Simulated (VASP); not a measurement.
# GW on AlP: a test of the settings, part 2 of 3

Aim: test the GW correction to the gap of AlP. The starting structure is a computed structure from the Materials Project. Cell and atoms stay as given.

VASP 6.6.1.

Results so far: G0W0 (response cutoff 100 eV, 4×4×4 mesh) 2.16 eV; G0W0 (response cutoff 160 eV, 4×4×4 mesh) 2.28 eV.

### Step 4. G0W0 (response cutoff 240 eV, 4×4×4 mesh)

Level of this step: G0W0 on LDA; plane waves and PAW (P_GW, Al_GW) (VASP).

It reads the orbitals and their derivatives (WAVECAR and WAVEDER) of a run with the empty bands, which follows a ground-state run; neither is shown.

INCAR

```
SYSTEM = AlP
PREC = Accurate
ENCUT = 300
ISMEAR = 0
SIGMA = 0.01
LREAL = .FALSE.
GGA = CA
NBANDS = 352
ALGO = EVGW0
NELMGW = 1
ENCUTGW = 240
NOMEGA = 40
PRECFOCK = Fast
NBANDSGW = 16
LWAVE = .FALSE.
LCHARG = .FALSE.
```

POSCAR

```
AlP
1.0
    0.0000000000      2.7364837130      2.7364837130
    2.7364837130      0.0000000000      2.7364837130
    2.7364837130      2.7364837130      0.0000000000
P Al
1 1
Direct
    0.2500000000      0.2500000000      0.2500000000
    0.0000000000      0.0000000000      0.0000000000
```

KPOINTS

```
Automatic mesh
0
Gamma
4 4 4
0 0 0
```

The projector-augmented-wave data sets are P_GW and Al_GW (LDA family, release 64).

The run is started by

```sh
> mpirun -np 8 vasp_std
```

Output:

```text
[banner, memory and clock lines left out]
running    8 mpi-ranks, on    1 nodes
[...]
[... a notice as in an earlier step ...]

|                                                                             |
|           W    W    AA    RRRRR   N    N  II  N    N   GGGG   !!!           |
|           W    W   A  A   R    R  NN   N  II  NN   N  G    G  !!!           |
|           W    W  A    A  R    R  N N  N  II  N N  N  G       !!!           |
|           W WW W  AAAAAA  RRRRR   N  N N  II  N  N N  G  GGG   !            |
|           WW  WW  A    A  R   R   N   NN  II  N   NN  G    G                |
|           W    W  A    A  R    R  N    N  II  N    N   GGGG   !!!           |
|                                                                             |
|     The default for ENCUTGWSOFT is different in this version of VASP.       |
|     please manually set ENCUTGWSOFT =240 in the INCAR file.                 |
|                                                                             |

[...]
total number of BLAS operations       1274.41 Gflops
NQ=   4    0.2500    0.2500    0.0000,
|.........|.........|.........|.........|.........|.........|.........|.........
 performed       1927000 updates of chi_q(r,r)
 total number of BLAS operations       1823.77 Gflops
NQ=   5    0.5000    0.2500    0.0000,
|.........|.........|.........|.........|.........|.........|.........|.........
 performed       2758000 updates of chi_q(r,r)
 total number of BLAS operations       2629.34 Gflops
NQ=   6   -0.2500    0.2500    0.0000,
|.........|.........|.........|.........|.........|.........|.........|.........
 performed       3499000 updates of chi_q(r,r)
 total number of BLAS operations       3327.12 Gflops
NQ=   7    0.5000    0.5000    0.0000,
|.........|.........|.........|.........|.........|.........|.........|.........
 performed       3924000 updates of chi_q(r,r)
 total number of BLAS operations       3725.72 Gflops
NQ=   8   -0.2500    0.5000    0.2500,
|.........|.........|.........|.........|.........|.........|.........|.........
 performed       4485000 updates of chi_q(r,r)
 total number of BLAS operations       4307.52 Gflops
 resolving degeneracies of screened two electron integrals

 calculate QP shifts <psi_nk| G(iteration)W_0 |psi_nk>: iteration 1
 entering main loop
[key lines of the parts left out:]
E-fermi :   4.4647
```

Wall time 44 s (8 MPI ranks of Intel Xeon Platinum 8488C (Sapphire Rapids), shared host); peak memory 2 GiB; 5.2 min of CPU time.

Parts of OUTCAR (step 4):

```text
 QP shifts <psi_nk| G(iteration)W_0 |psi_nk>: iteration 1
 for sc-GW calculations column KS-energies equals QP-energies in previous step
 and V_xc(KS)=  KS-energies - (<T + V_ion + V_H > + <T+V_H+V_ion>^1  + <V_x>^1)
 k-point   1 :       0.0000    0.0000    0.0000
  band No.  KS-energies  QP-energies   sigma(KS)   V_xc(KS)     V^pw_x(r,r')   Z            occupation Imag(sigma)
      1      -7.7217      -8.3479     -12.1180     -11.1743     -18.3474       0.6636       2.0000       1.1731
      2       3.7531       3.0586     -12.9924     -12.0738     -14.0813       0.7561       2.0000      -0.0263
      3       3.7531       3.0586     -12.9924     -12.0738     -14.0813       0.7561       2.0000      -0.0263
      4       3.7531       3.0586     -12.9924     -12.0738     -14.0813       0.7561       2.0000      -0.0263
      5       6.7930       7.1704      -9.9965     -10.4902      -5.5607       0.7646       0.0000      -0.1822
      6       8.1825       8.5920      -9.3376      -9.8798      -4.8183       0.7554       0.0000      -0.1708
      7       8.1825       8.5920      -9.3376      -9.8798      -4.8183       0.7554       0.0000      -0.1708
      8       8.1825       8.5920      -9.3376      -9.8798      -4.8183       0.7554       0.0000      -0.1708
    ...

[... 1 part as in an earlier step ...]

[... 2 further parts left out ...]
[key lines of the parts left out:]
E-fermi :   4.4647
```

G0W0 (response cutoff 240 eV, 4×4×4 mesh): the quasiparticle gap on this mesh is 2.340 eV, +0.917 eV from the LDA gap on the same points, with 352 bands.

### Step 5. GW0 with iterated eigenvalues (response cutoff 160 eV, 4×4×4 mesh)

It reads the orbitals and their derivatives (WAVECAR and WAVEDER) of a run with the empty bands, which follows a ground-state run; neither is shown.

Edit INCAR of step 4 so:

```diff
@@ -7,6 +7,6 @@
 GGA = CA
-NBANDS = 352
+NBANDS = 192
 ALGO = EVGW0
-NELMGW = 1
-ENCUTGW = 240
+NELMGW = 4
+ENCUTGW = 160
 NOMEGA = 40
```

POSCAR is that of step 4.

KPOINTS is that of step 4.

The run is started by

```sh
> mpirun -np 8 vasp_std
```

Output:

```text
[banner, memory and clock lines left out]
running    8 mpi-ranks, on    1 nodes
[...]
[... a notice as in an earlier step ...]

 [... a notice as in an earlier step ...]

 LDA part: xc-table for (Slater(with rela. corr.)+CA(PZ))
 , standard interpolation
 found WAVECAR, reading the header
 POSCAR, INCAR and KPOINTS ok, starting setup
[...]
reading WAVECAR
 the WAVECAR file was read successfully
 initial charge from wavefunction
 available memory per node:     53.79 GB, setting MAXMEM to     55081

 The Fermi energy was updated, please check that it is located mid-gap
 values below the HOMO (VB) or above the LUMO (CB) will cause erroneous energies
 E-fermi :   4.4647

 calculate exact exchange contribution
 the WAVEDER file was read successfully
energies w=
    0.000    0.000    0.595    0.000    1.187    0.000    1.772    0.000
    2.347    0.000    2.911    0.000    3.463    0.000    4.002    0.000
    4.530    0.000    5.047    0.000    5.554    0.000    6.055    0.000
[...]
total number of BLAS operations        191.57 Gflops
NQ=   4    0.2500    0.2500    0.0000,
|.........|.........|.........|.........|.........|.........|.........|.........
 performed       1047000 updates of chi_q(r,r)
 total number of BLAS operations        272.03 Gflops
NQ=   5    0.5000    0.2500    0.0000,
|.........|.........|.........|.........|.........|.........|.........|.........
 performed       1499000 updates of chi_q(r,r)
 total number of BLAS operations        400.01 Gflops
NQ=   6   -0.2500    0.2500    0.0000,
|.........|.........|.........|.........|.........|.........|.........|.........
 performed       1902000 updates of chi_q(r,r)
 total number of BLAS operations        518.99 Gflops
NQ=   7    0.5000    0.5000    0.0000,
|.........|.........|.........|.........|.........|.........|.........|.........
 performed       2133000 updates of chi_q(r,r)
 total number of BLAS operations        585.83 Gflops
NQ=   8   -0.2500    0.5000    0.2500,
|.........|.........|.........|.........|.........|.........|.........|.........
 performed       2438000 updates of chi_q(r,r)
 total number of BLAS operations        683.47 Gflops
 resolving degeneracies of screened two electron integrals

 calculate QP shifts <psi_nk| G(iteration)W_0 |psi_nk>: iteration 4
 entering main loop
```

Run time: 58 s. Hardware: 8 MPI ranks; peak memory 1.4 GiB; 6.7 min of CPU time.

From OUTCAR (step 5):

```text
 QP shifts <psi_nk| G(iteration)W_0 |psi_nk>: iteration 2
 k-point   1 :       0.0000    0.0000    0.0000
  band No. old QP-enery  QP-energies   sigma(KS)   T+V_ion+V_H  V^pw_x(r,r')   Z            occupation Imag(sigma)
      1      -8.2913      -8.4623     -11.9998       3.4526     -18.3474       0.6685       2.0000       1.2599
      2       3.1539       3.0607     -12.7960      15.8269     -14.0813       0.7576       2.0000       0.0450
      3       3.1539       3.0607     -12.7960      15.8269     -14.0813       0.7576       2.0000       0.0450
      4       3.1539       3.0607     -12.7960      15.8269     -14.0813       0.7576       2.0000       0.0450
      5       7.2487       7.3140      -9.9490      17.2832      -5.5607       0.7640       0.0000      -0.1290
      6       8.6419       8.7122      -9.3274      18.0623      -4.8183       0.7556       0.0000      -0.1384
      7       8.6419       8.7122      -9.3274      18.0623      -4.8183       0.7556       0.0000      -0.1384
      8       8.6419       8.7122      -9.3274      18.0623      -4.8183       0.7556       0.0000      -0.1384
    ...

 QP shifts <psi_nk| G(iteration)W_0 |psi_nk>: iteration 3
 k-point   1 :       0.0000    0.0000    0.0000
  band No. old QP-enery  QP-energies   sigma(KS)   T+V_ion+V_H  V^pw_x(r,r')   Z            occupation Imag(sigma)
      1      -8.4623      -8.5082     -11.9835       3.4526     -18.3474       0.6683       2.0000       1.2670
      2       3.0607       3.0444     -12.7877      15.8269     -14.0813       0.7579       2.0000       0.0458
      3       3.0607       3.0444     -12.7877      15.8269     -14.0813       0.7579       2.0000       0.0458
      4       3.0607       3.0444     -12.7877      15.8269     -14.0813       0.7579       2.0000       0.0458
      5       7.3140       7.3236      -9.9566      17.2832      -5.5607       0.7644       0.0000      -0.1291
      6       8.7122       8.7236      -9.3350      18.0623      -4.8183       0.7559       0.0000      -0.1388
      7       8.7122       8.7236      -9.3350      18.0623      -4.8183       0.7559       0.0000      -0.1388
      8       8.7122       8.7236      -9.3350      18.0623      -4.8183       0.7559       0.0000      -0.1388
    ...

 QP shifts <psi_nk| G(iteration)W_0 |psi_nk>: iteration 4
 k-point   1 :       0.0000    0.0000    0.0000
  band No. old QP-enery  QP-energies   sigma(KS)   T+V_ion+V_H  V^pw_x(r,r')   Z            occupation Imag(sigma)
      1      -8.5082      -8.5197     -11.9781       3.4526     -18.3474       0.6667       2.0000       1.2700
      2       3.0444       3.0412     -12.7867      15.8269     -14.0813       0.7581       2.0000       0.0459
      3       3.0444       3.0412     -12.7867      15.8269     -14.0813       0.7581       2.0000       0.0459
      4       3.0444       3.0412     -12.7867      15.8269     -14.0813       0.7581       2.0000       0.0459
      5       7.3236       7.3250      -9.9578      17.2832      -5.5607       0.7654       0.0000      -0.1292
      6       8.7236       8.7255      -9.3362      18.0623      -4.8183       0.7558       0.0000      -0.1389
      7       8.7236       8.7255      -9.3362      18.0623      -4.8183       0.7558       0.0000      -0.1389
      8       8.7236       8.7255      -9.3362      18.0623      -4.8183       0.7558       0.0000      -0.1389
    ...

[... 3 parts as in an earlier step ...]

[... 1 further part left out ...]
[key lines of the parts left out:]
E-fermi :   4.4647
```

GW0 with iterated eigenvalues (response cutoff 160 eV, 4×4×4 mesh): the quasiparticle gap on this mesh is 2.436 eV, +1.013 eV from the LDA gap on the same points, with 192 bands.

### Step 6. G0W0 (response cutoff 100 eV, 6×6×6 mesh)

It reads the orbitals and their derivatives (WAVECAR and WAVEDER) of a run with the empty bands, which follows a ground-state run; neither is shown.

Edit INCAR of step 5 so:

```diff
@@ -7,6 +7,6 @@
 GGA = CA
-NBANDS = 192
+NBANDS = 96
 ALGO = EVGW0
-NELMGW = 4
-ENCUTGW = 160
+NELMGW = 1
+ENCUTGW = 100
 NOMEGA = 40
```

POSCAR is that of step 5.

KPOINTS

```
Automatic mesh
0
Gamma
6 6 6
0 0 0
```

The run is started by

```sh
> mpirun -np 8 vasp_std
```

Output:

```text
[banner, memory and clock lines left out]
running    8 mpi-ranks, on    1 nodes
[...]
[... a notice as in an earlier step ...]

 [... a notice as in an earlier step ...]

 LDA part: xc-table for (Slater(with rela. corr.)+CA(PZ))
 , standard interpolation
 found WAVECAR, reading the header
 POSCAR, INCAR and KPOINTS ok, starting setup
[...]
reading WAVECAR
 the WAVECAR file was read successfully
 initial charge from wavefunction
 available memory per node:     55.47 GB, setting MAXMEM to     56805

 The Fermi energy was updated, please check that it is located mid-gap
 values below the HOMO (VB) or above the LUMO (CB) will cause erroneous energies
 E-fermi :   4.4444

 calculate exact exchange contribution
 the WAVEDER file was read successfully
energies w=
    0.000    0.000    0.605    0.000    1.206    0.000    1.800    0.000
    2.385    0.000    2.958    0.000    3.519    0.000    4.068    0.000
    4.604    0.000    5.129    0.000    5.645    0.000    6.154    0.000
[...]
total number of BLAS operations        372.30 Gflops
NQ=  12   -0.3333    0.3333    0.0000,
|.........|.........|.........|.........|.........|.........|.........|.........
 performed       6107000 updates of chi_q(r,r)
 total number of BLAS operations        419.87 Gflops
NQ=  13    0.5000    0.5000    0.0000,
|.........|.........|.........|.........|.........|.........|.........|.........
 performed       6407000 updates of chi_q(r,r)
 total number of BLAS operations        440.20 Gflops
NQ=  14    0.5000    0.3333    0.1667,
|.........|.........|.........|.........|.........|.........|.........|.........
 performed       7180000 updates of chi_q(r,r)
 total number of BLAS operations        491.44 Gflops
NQ=  15   -0.3333    0.3333    0.1667,
|.........|.........|.........|.........|.........|.........|.........|.........
 performed       7904000 updates of chi_q(r,r)
 total number of BLAS operations        542.63 Gflops
NQ=  16   -0.3333    0.5000    0.1667,
|.........|.........|.........|.........|.........|.........|.........|.........
 performed       8489000 updates of chi_q(r,r)
 total number of BLAS operations        587.65 Gflops
 resolving degeneracies of screened two electron integrals

 calculate QP shifts <psi_nk| G(iteration)W_0 |psi_nk>: iteration 1
 entering main loop
```

Run time: 49 s. Hardware: 8 MPI ranks; peak memory 1.5 GiB; 5.8 min of CPU time.

OUTCAR, selected parts (step 6):

```text
 QP shifts <psi_nk| G(iteration)W_0 |psi_nk>: iteration 1
 for sc-GW calculations column KS-energies equals QP-energies in previous step
 and V_xc(KS)=  KS-energies - (<T + V_ion + V_H > + <T+V_H+V_ion>^1  + <V_x>^1)
 k-point   1 :       0.0000    0.0000    0.0000
  band No.  KS-energies  QP-energies   sigma(KS)   V_xc(KS)     V^pw_x(r,r')   Z            occupation Imag(sigma)
      1      -7.7507      -8.1563     -11.7895     -11.1804     -18.3637       0.6660       2.0000       1.2942
      2       3.7175       3.3076     -12.6127     -12.0704     -13.8789       0.7558       2.0000       0.0854
      3       3.7175       3.3076     -12.6127     -12.0704     -13.8789       0.7558       2.0000       0.0854
      4       3.7175       3.3076     -12.6127     -12.0704     -13.8789       0.7558       2.0000       0.0854
      5       6.7695       7.3671      -9.7157     -10.4942      -5.7714       0.7676       0.0000      -0.0845
      6       8.1723       8.7394      -9.1387      -9.8873      -4.9028       0.7574       0.0000      -0.1013
      7       8.1723       8.7394      -9.1387      -9.8873      -4.9028       0.7574       0.0000      -0.1013
      8       8.1723       8.7394      -9.1387      -9.8873      -4.9028       0.7574       0.0000      -0.1013
    ...

[... 1 part as in an earlier step ...]

[... 2 further parts left out ...]
[key lines of the parts left out:]
E-fermi :   4.4444
```

G0W0 (response cutoff 100 eV, 6×6×6 mesh): the quasiparticle gap on this mesh is 2.205 eV, +0.752 eV from the LDA gap on the same points, with 96 bands.

[end of part 2 of 3]

[Lines on the potential files, build, host, timing and source positions are cut from VASP's logs without a mark.]

[Logs are printed without paths, hosts, clocks, repeated set-up lines and the standing remarks that a program may print on its own settings, such as how far it seeks lower states.]

[Hosts, paths, dates, database ids (printed as entryN), source tags and the programs' standing remarks are cut or masked in the printed files.]
